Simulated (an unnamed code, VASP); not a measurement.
# Mn3Si in two plane-wave programs

Aim: how closely do two programs agree when they are given the same cell, functional and k mesh?

Calculated with the unnamed code; plane waves, with VASP 6.6.1 beside it; single point at PBE.

## (1) The starting structure

It takes space group Fm-3m (No. 225, cubic). Conventional cell: a = 5.722 Å, b = 5.722 Å, c = 5.722 Å, α = 90.00°, β = 90.00°, γ = 90.00°. Mn has 8 Mn at 2.48 Å and 6 Si at 2.86 Å nearest. Nearest to Mn lie 4 Mn at 2.48 Å and 4 Si at 2.48 Å. Nearest to Si lie 14 Mn at 2.48 to 2.86 Å. Farther neighbours are not listed.

## (2) the unnamed code: single point, PBE

The unnamed code runs on its default PAW (the set named soft_2) files.

A single point gives forces, pressure and levels at one fixed geometry, so differences don't come from the geometry; what else differs is listed under the comparison.

input.yaml

```yaml
crystal:
  lattice:
    - [0.0, 2.861, 2.861]
    - [2.861, 0.0, 2.861]
    - [5.722, 5.722, 0.0]
  atoms:
    - { symbol: Mn, position: [0.5, 0.5, 0.25], spin: 3.5 }
    - { symbol: Mn, position: [0.5, 0.5, 0.75], spin: -3.5 }
    - { symbol: Mn, position: [0.25, 0.25, 0.125], spin: 3.5 }
    - { symbol: Mn, position: [0.25, 0.25, 0.625], spin: -3.5 }
    - { symbol: Mn, position: [0.75, 0.75, 0.375], spin: -3.5 }
    - { symbol: Mn, position: [0.75, 0.75, 0.875], spin: 3.5 }
    - { symbol: Si, position: [0.0, 0.0, 0.0] }
    - { symbol: Si, position: [0.0, 0.0, 0.5] }
hamiltonian:
  xc: pbe
  pseudopotentials: { kind: paw }
magnetization:
  spin_polarized: true
kpoints:
  mp_grid: { grid: [10, 10, 5] }
scf:
  occupations: { method: fermi_dirac, width: 0.1 }
  n_extra_bands: 18
output:
  forces: true
  stress: true
  eigenvalues: true
```

The run is started by

```sh
$ dft run input.yaml --threads 4 --pin off --max-ram 9216MiB --backend cpu --events-out ev --progress --plain --runs-dir out
```

Numbers of over 12 decimals in the logs are rounded to 6 here.

The program printed:

```text
scf.n_extra_bands = 18 over 49 filled bands (N_el = 98.0): the run solves 67 bands
Engine: dft, aarch64-unknown-linux-gnu
Pseudopotentials: kind: paw
Pseudopotential: Mn, paw, valence charge 15, recommended cutoff 420 eV (normal), Mn.paw
Pseudopotential: Si, paw, valence charge 4, recommended cutoff 420 eV (normal), Si.paw
Functional definition: PBE
  parameter kappa = 0.804
  parameter beta = 0.066725
  exchange = pbe_x(kappa = kappa, mu = beta*pi^2/3)
  correlation = pbe_c(beta = beta)
Crystal: 8 atoms, lattice volume = 93.673 Å³
Basis set: ecut = 420 eV, 1853 PW (Γ), exchange–correlation on 60×60×120 points (8 copies of the dense FFT grid, shifted against one another)
Bands: 67, of which v1, the nominal top of the filled ones, is band 49 counted from 1 (48 counted from 0)
Symmetry: 6 space group operations
Space group: R3m (ITA 160), of the structure as read, at distance tolerance 4.5e-5 Å
Magnetic group: BNS 160.68 (UNI 1298), of the structure as read, at distance tolerance 4.5e-5 Å
k-points: 58 of 500 (time reversal used)
Non-local potential: Mn, projectors of the file, l = 0: 3, l = 1: 2, l = 2: 3, l = 3: 1
Non-local potential: Si, projectors of the file, l = 0: 2, l = 1: 2, l = 2: 2
PAW form: soft (Blöchl's): semilocal exchange-correlation on the pseudo side does not see the compensation charge
PAW one-centre angular grid: Mn, 590 points (default); XC on 64 Gauss nodes
PAW one-centre angular grid: Si, 110 points (default); XC on 64 Gauss nodes
Initial density: superposition of atomic densities (chi_scale 0.1, normalization cell)
Starting moments: Σ|m| = 21 μB on 6 of 8 sites
Starting magnetic order: antiferromagnet; a translation exchanges its spin sublattices: spin-degenerate at every k-point
Initial wavefunctions: pseudopotential atomic-orbital guess
Functional: x = pbe(κ = 0.804, μ = 0.219515), c = pbe(β = 0.066725)
SCF iter   1: F=—  HF=-24671.305254 eV  |F-HF|=—  |Δ(HF+E_count)|=         —  Δρ=2.03e-1 (↑2.03e-1 ↓2.03e-1)  dr2=9.05e0  dr2_m=3.26e1  M=0.000 μB ∫|m|=8.032 μB  β_m=0.30  ethr=3.10e-3  ⟨swp⟩=5.1  Hψ=13125  notcnv=0  defer=31
Mixer restart at iter 1: flushing history
preconditioner: auto → Kerker (q_TF=auto, 2.749 Å⁻¹)  [metal: Δε(μ)=0.002 eV  Ē_g=6.159 eV  σ=0.100 eV  W_gap=0.00  n_scr=28 (ndim 8)  ℏωp=27.1 eV  f_vac=0.000  D(μ)=7.55/eV (n_scr^D=98)]
spin=Collinear: Kerker preconditioning applied to the charge; magnetization (m = ρ↑ − ρ↓) channel mixes plain (no charge-response kernel on spin).
SCF iter   2: F=—  HF=-24663.781638 eV  |F-HF|=—  |Δ(HF+E_count)|=    7.52e0  Δρ=1.16e-1 (↑1.16e-1 ↓1.16e-1)  dr2=8.62e-1  dr2_m=1.12e1  M=0.000 μB ∫|m|=9.384 μB  β_m=0.48  ethr=3.10e-3  ⟨swp⟩=3.1  Hψ=7196  notcnv=0  defer=114
SCF iter   3: F=—  HF=-24666.353043 eV  |F-HF|=—  |Δ(HF+E_count)|=    2.57e0  Δρ=5.30e-2 (↑5.30e-2 ↓5.30e-2)  dr2=2.44e-1  dr2_m=2.37e0  M=0.000 μB ∫|m|=8.672 μB  β_m=0.69  ethr=8.80e-4  ⟨swp⟩=3.1  Hψ=6791  notcnv=0  defer=114
SCF iter   4: F=—  HF=-24667.125314 eV  |F-HF|=—  |Δ(HF+E_count)|=   7.72e-1  Δρ=1.58e-2 (↑1.58e-2 ↓1.58e-2)  dr2=2.20e-1  dr2_m=1.72e-1  M=0.000 μB ∫|m|=7.136 μB  β_m=0.85  ethr=2.49e-4  ⟨swp⟩=3.0  Hψ=7136  notcnv=0  defer=141
SCF iter   5: F=—  HF=-24667.025790 eV  |F-HF|=—  |Δ(HF+E_count)|=   9.95e-2  Δρ=1.64e-2 (↑1.64e-2 ↓1.64e-2)  dr2=4.50e-1  dr2_m=9.89e-2  M=0.000 μB ∫|m|=6.507 μB  β_m=0.76  ethr=2.25e-4  ⟨swp⟩=3.0  Hψ=8015  notcnv=0  defer=141
SCF iter   6: F=—  HF=-24667.087732 eV  |F-HF|=—  |Δ(HF+E_count)|=   6.19e-2  Δρ=9.95e-3 (↑9.95e-3 ↓9.95e-3)  dr2=1.24e-1  dr2_m=5.08e-2  M=0.000 μB ∫|m|=6.465 μB  β_m=0.88  ethr=2.25e-4  ⟨swp⟩=2.4  Hψ=6721  notcnv=0  defer=136
SCF iter   7: F=—  HF=-24667.151269 eV  |F-HF|=—  |Δ(HF+E_count)|=   6.35e-2  Δρ=9.21e-3 (↑9.21e-3 ↓9.21e-3)  dr2=1.95e-2  dr2_m=6.65e-2  M=0.000 μB ∫|m|=6.737 μB  β_m=0.43  ethr=1.27e-4  ⟨swp⟩=2.0  Hψ=7117  notcnv=0  defer=136
SCF iter   8: F=—  HF=-24667.146485 eV  |F-HF|=—  |Δ(HF+E_count)|=   4.78e-3  Δρ=4.00e-3 (↑4.00e-3 ↓4.00e-3)  dr2=7.45e-3  dr2_m=1.09e-2  M=0.000 μB ∫|m|=6.893 μB  β_m=0.68  ethr=1.99e-5  ⟨swp⟩=2.0  Hψ=7630  notcnv=0  defer=136
SCF iter   9: F=—  HF=-24667.156057 eV  |F-HF|=—  |Δ(HF+E_count)|=   9.57e-3  Δρ=6.74e-3 (↑6.74e-3 ↓6.74e-3)  dr2=7.76e-3  dr2_m=3.59e-2  M=0.000 μB ∫|m|=7.261 μB  β_m=0.65  ethr=7.60e-6  ⟨swp⟩=2.2  Hψ=7679  notcnv=0  defer=136  recentre
SCF iter  10: F=—  HF=-24667.151715 eV  |F-HF|=—  |Δ(HF+E_count)|=   4.34e-3  Δρ=2.23e-3 (↑2.23e-3 ↓2.23e-3)  dr2=1.95e-3  dr2_m=3.59e-3  M=0.000 μB ∫|m|=6.979 μB  β_m=0.73  ethr=7.60e-6  ⟨swp⟩=2.0  Hψ=7418  notcnv=0  defer=136
SCF iter  11: F=—  HF=-24667.152800 eV  |F-HF|=—  |Δ(HF+E_count)|=   1.08e-3  Δρ=4.79e-4 (↑4.79e-4 ↓4.79e-4)  dr2=1.15e-4  dr2_m=1.56e-4  M=0.000 μB ∫|m|=7.048 μB  β_m=0.83  ethr=1.98e-6  ⟨swp⟩=2.0  Hψ=5905  notcnv=0  defer=136
SCF iter  12: F=—  HF=-24667.152895 eV  |F-HF|=—  |Δ(HF+E_count)|=   9.55e-5  Δρ=2.06e-4 (↑2.06e-4 ↓2.06e-4)  dr2=9.35e-6  dr2_m=3.44e-5  M=0.000 μB ∫|m|=7.061 μB  β_m=0.92  ethr=1.17e-7  ⟨swp⟩=2.0  Hψ=5907  notcnv=0  defer=136
SCF iter  13: F=—  HF=-24667.152899 eV  |F-HF|=—  |Δ(HF+E_count)|=   3.98e-6  Δρ=1.02e-4 (↑1.02e-4 ↓1.02e-4)  dr2=2.07e-5  dr2_m=2.74e-6  M=0.000 μB ∫|m|=7.077 μB  β_m=0.93  ethr=9.54e-9  ⟨swp⟩=2.0  Hψ=6917  notcnv=0  defer=136
SCF iter  14: F=—  HF=-24667.152894 eV  |F-HF|=—  |Δ(HF+E_count)|=   5.40e-6  Δρ=5.69e-5 (↑5.69e-5 ↓5.69e-5)  dr2=9.65e-6  dr2_m=1.27e-7  M=0.000 μB ∫|m|=7.075 μB  β_m=0.96  ethr=9.54e-9  ⟨swp⟩=2.1  Hψ=6689  notcnv=0  defer=136
SCF iter  15: F=—  HF=-24667.152895 eV  |F-HF|=—  |Δ(HF+E_count)|=   8.78e-7  Δρ=3.06e-5 (↑3.06e-5 ↓3.06e-5)  dr2=1.17e-6  dr2_m=5.58e-7  M=0.000 μB ∫|m|=7.075 μB  β_m=0.98  ethr=9.54e-9  ⟨swp⟩=2.0  Hψ=4873  notcnv=0  defer=136
SCF iter  16: F=—  HF=-24667.152895 eV  |F-HF|=—  |Δ(HF+E_count)|=   2.60e-8  Δρ=1.07e-5 (↑1.07e-5 ↓1.07e-5)  dr2=2.13e-7  dr2_m=2.66e-8  M=0.000 μB ∫|m|=7.077 μB  β_m=0.89  ethr=1.19e-9  ⟨swp⟩=2.0  Hψ=5153  notcnv=0  defer=136
SCF iter  17: F=—  HF=-24667.152895 eV  |F-HF|=—  |Δ(HF+E_count)|=   2.01e-8  Δρ=3.19e-6 (↑3.19e-6 ↓3.19e-6)  dr2=4.95e-9  dr2_m=6.87e-9  M=0.000 μB ∫|m|=7.077 μB  β_m=0.95  ethr=2.17e-10  ⟨swp⟩=2.9  Hψ=7886  notcnv=0  defer=136
SCF iter  18: F=—  HF=-24667.152895 eV  |F-HF|=—  |Δ(HF+E_count)|=   6.62e-9  Δρ=2.03e-6 (↑2.03e-6 ↓2.03e-6)  dr2=8.79e-9  dr2_m=1.50e-9  M=0.000 μB ∫|m|=7.077 μB  β_m=0.97  ethr=5.05e-12  ⟨swp⟩=2.0  Hψ=5947  notcnv=0  defer=136
SCF iter  19: F=-24667.152895 eV  HF=-24667.152895 eV  |F-HF|=2.83e-8  |Δ(HF+E_count)|=   3.20e-9  Δρ=2.88e-6 (↑2.88e-6 ↓2.88e-6)  dr2=2.99e-8  dr2_m=4.20e-11  M=0.000 μB ∫|m|=7.077 μB  ethr=5.05e-12  ⟨swp⟩=7.0  Hψ=14349  notcnv=0
SCF 1 converged in 19 iterations: F = -24667.152895 eV  dr2 = 2.99e-8
  greatest PAW one-centre occupation: 1.000 electrons in one spin orbital (limit 2), on the Mn atom at site 1 (counted from 0), in its partial waves of l = 1
SCF converged after 19 iterations
Magnetization: 0.0000 μB (49.0000 up, 49.0000 down)
Absolute magnetization: 7.0785 μB (∫|ρ↑−ρ↓|, with the PAW one-centre terms)
Spin contamination: 2.5950 ħ² per cell (⟨S²⟩ above its minimum at these occupations)
Per-site moments (μB) at R_I (Å): [(2.277796, 1.022051), (-2.277796, 1.022051), (-0.524816, 1.022051), (0.524816, 1.022051), (-0.524815, 1.022051), (0.524815, 1.022051), (2.6796204300622766e-8, 1.022051), (-2.679620430153179e-8, 1.022051)]
Free energy (F): -24667.152895 eV
Harris-Foulkes:  -24667.152895 eV  (|F-HF|=2.83e-8)
Internal energy: -24666.910029 eV  (E = F + TS)
E sigma→0 (E₀):  -24667.031462 eV
Entropy (-TS):   -0.242866 eV (-30.358 meV/atom)
Fermi energy:    17.124763 eV
--- Per-component energies (eV) ---
  E_band       = -1126.678267
  E_kinetic    = 1933.006531
  E_local      = -11476.190449  (includes V_loc(G=0)·N_el)
  E_nonlocal   = 1483.889992
  E_hartree    = 4849.793469
  E_xc         = -802.986631
  E_vxc        = -981.045489  (∫ρ·V_xc dr)
  E_paw        = -8817.888036  (= ΣΔE_a)
  E_vpaw       = -1785.915192  (= ΣTr[D̂ρ^β])
  E_aug_tail   = -0.000042  (compensation charges beyond the density's cutoff)
  E_ewald      = -11836.534865
  E_smearing   = -0.242866  (= −TS)
  E_closure    = 0.000000  (closes the sum)
  Σ components = -24667.152895   (vs F -24667.152895, Δ=0.00e0)
--- Forces (eV/Å), atoms counted from 1 ---
  atom   1  Mn    -0.00000021    -0.00000021     0.00000021
  atom   2  Mn    -0.00000021    -0.00000021     0.00000021
  atom   3  Mn     0.05524873     0.05524873    -0.05524873
  atom   4  Mn     0.05524873     0.05524873    -0.05524873
  atom   5  Mn    -0.05524868    -0.05524868     0.05524868
  atom   6  Mn    -0.05524868    -0.05524868     0.05524868
  atom   7  Si     0.00000017     0.00000017    -0.00000017
  atom   8  Si     0.00000017     0.00000017    -0.00000017
  max |Σ_I F_I| component: 7.29e-9 eV/Å
--- Stress (GPa, compression-positive) ---
      -10.874244      -0.047930       0.047930
       -0.047930     -10.874244       0.047930
        0.047930       0.047930     -10.874244
  P = ⅓ Tr σ = -10.8742 GPa (-108.742 kbar)
--- Band table (eV; the first three rows and the last of 116) ---
  k-point 0 ↑: bands = [... 45 lower, 16.9884, 16.9884, 17.4937, 17.5923, 17.5923, 17.9608, 17.9608, 18.2484, ... 14 higher]
  k-point 1 ↑: bands = [... 45 lower, 17.0030, 17.0030, 17.3560, 17.4789, 17.4789, 17.9706, 17.9706, 18.3151, ... 14 higher]
  k-point 2 ↑: bands = [... 45 lower, 17.0040, 17.0040, 17.1120, 17.2451, 17.2451, 18.0220, 18.0220, 18.3776, ... 14 higher]
  k-point 57 ↓: bands = [... 45 lower, 16.2186, 16.4207, 16.5455, 16.7487, 16.9522, 17.6973, 17.8840, 18.1747, ... 14 higher]
```

Elapsed: 36 s, on 4 threads of Arm Neoverse V1, shared host; peak memory 0.77 GiB; 2.2 min of CPU time.

The run ends at a pressure of -10.87 GPa, with forces up to 0.096 eV/Å.

(Continued in part 2 of 2.)

[Lines on the potential files, build, host, timing and source positions are cut from VASP's logs without a mark.]

[Logs are printed without paths, hosts, clocks, repeated set-up lines and the standing remarks that a program may print on its own settings, such as how far it seeks lower states.]

[Hosts, paths, dates, database ids (printed as entryN), source tags and the programs' standing remarks are cut or masked in the printed files.]
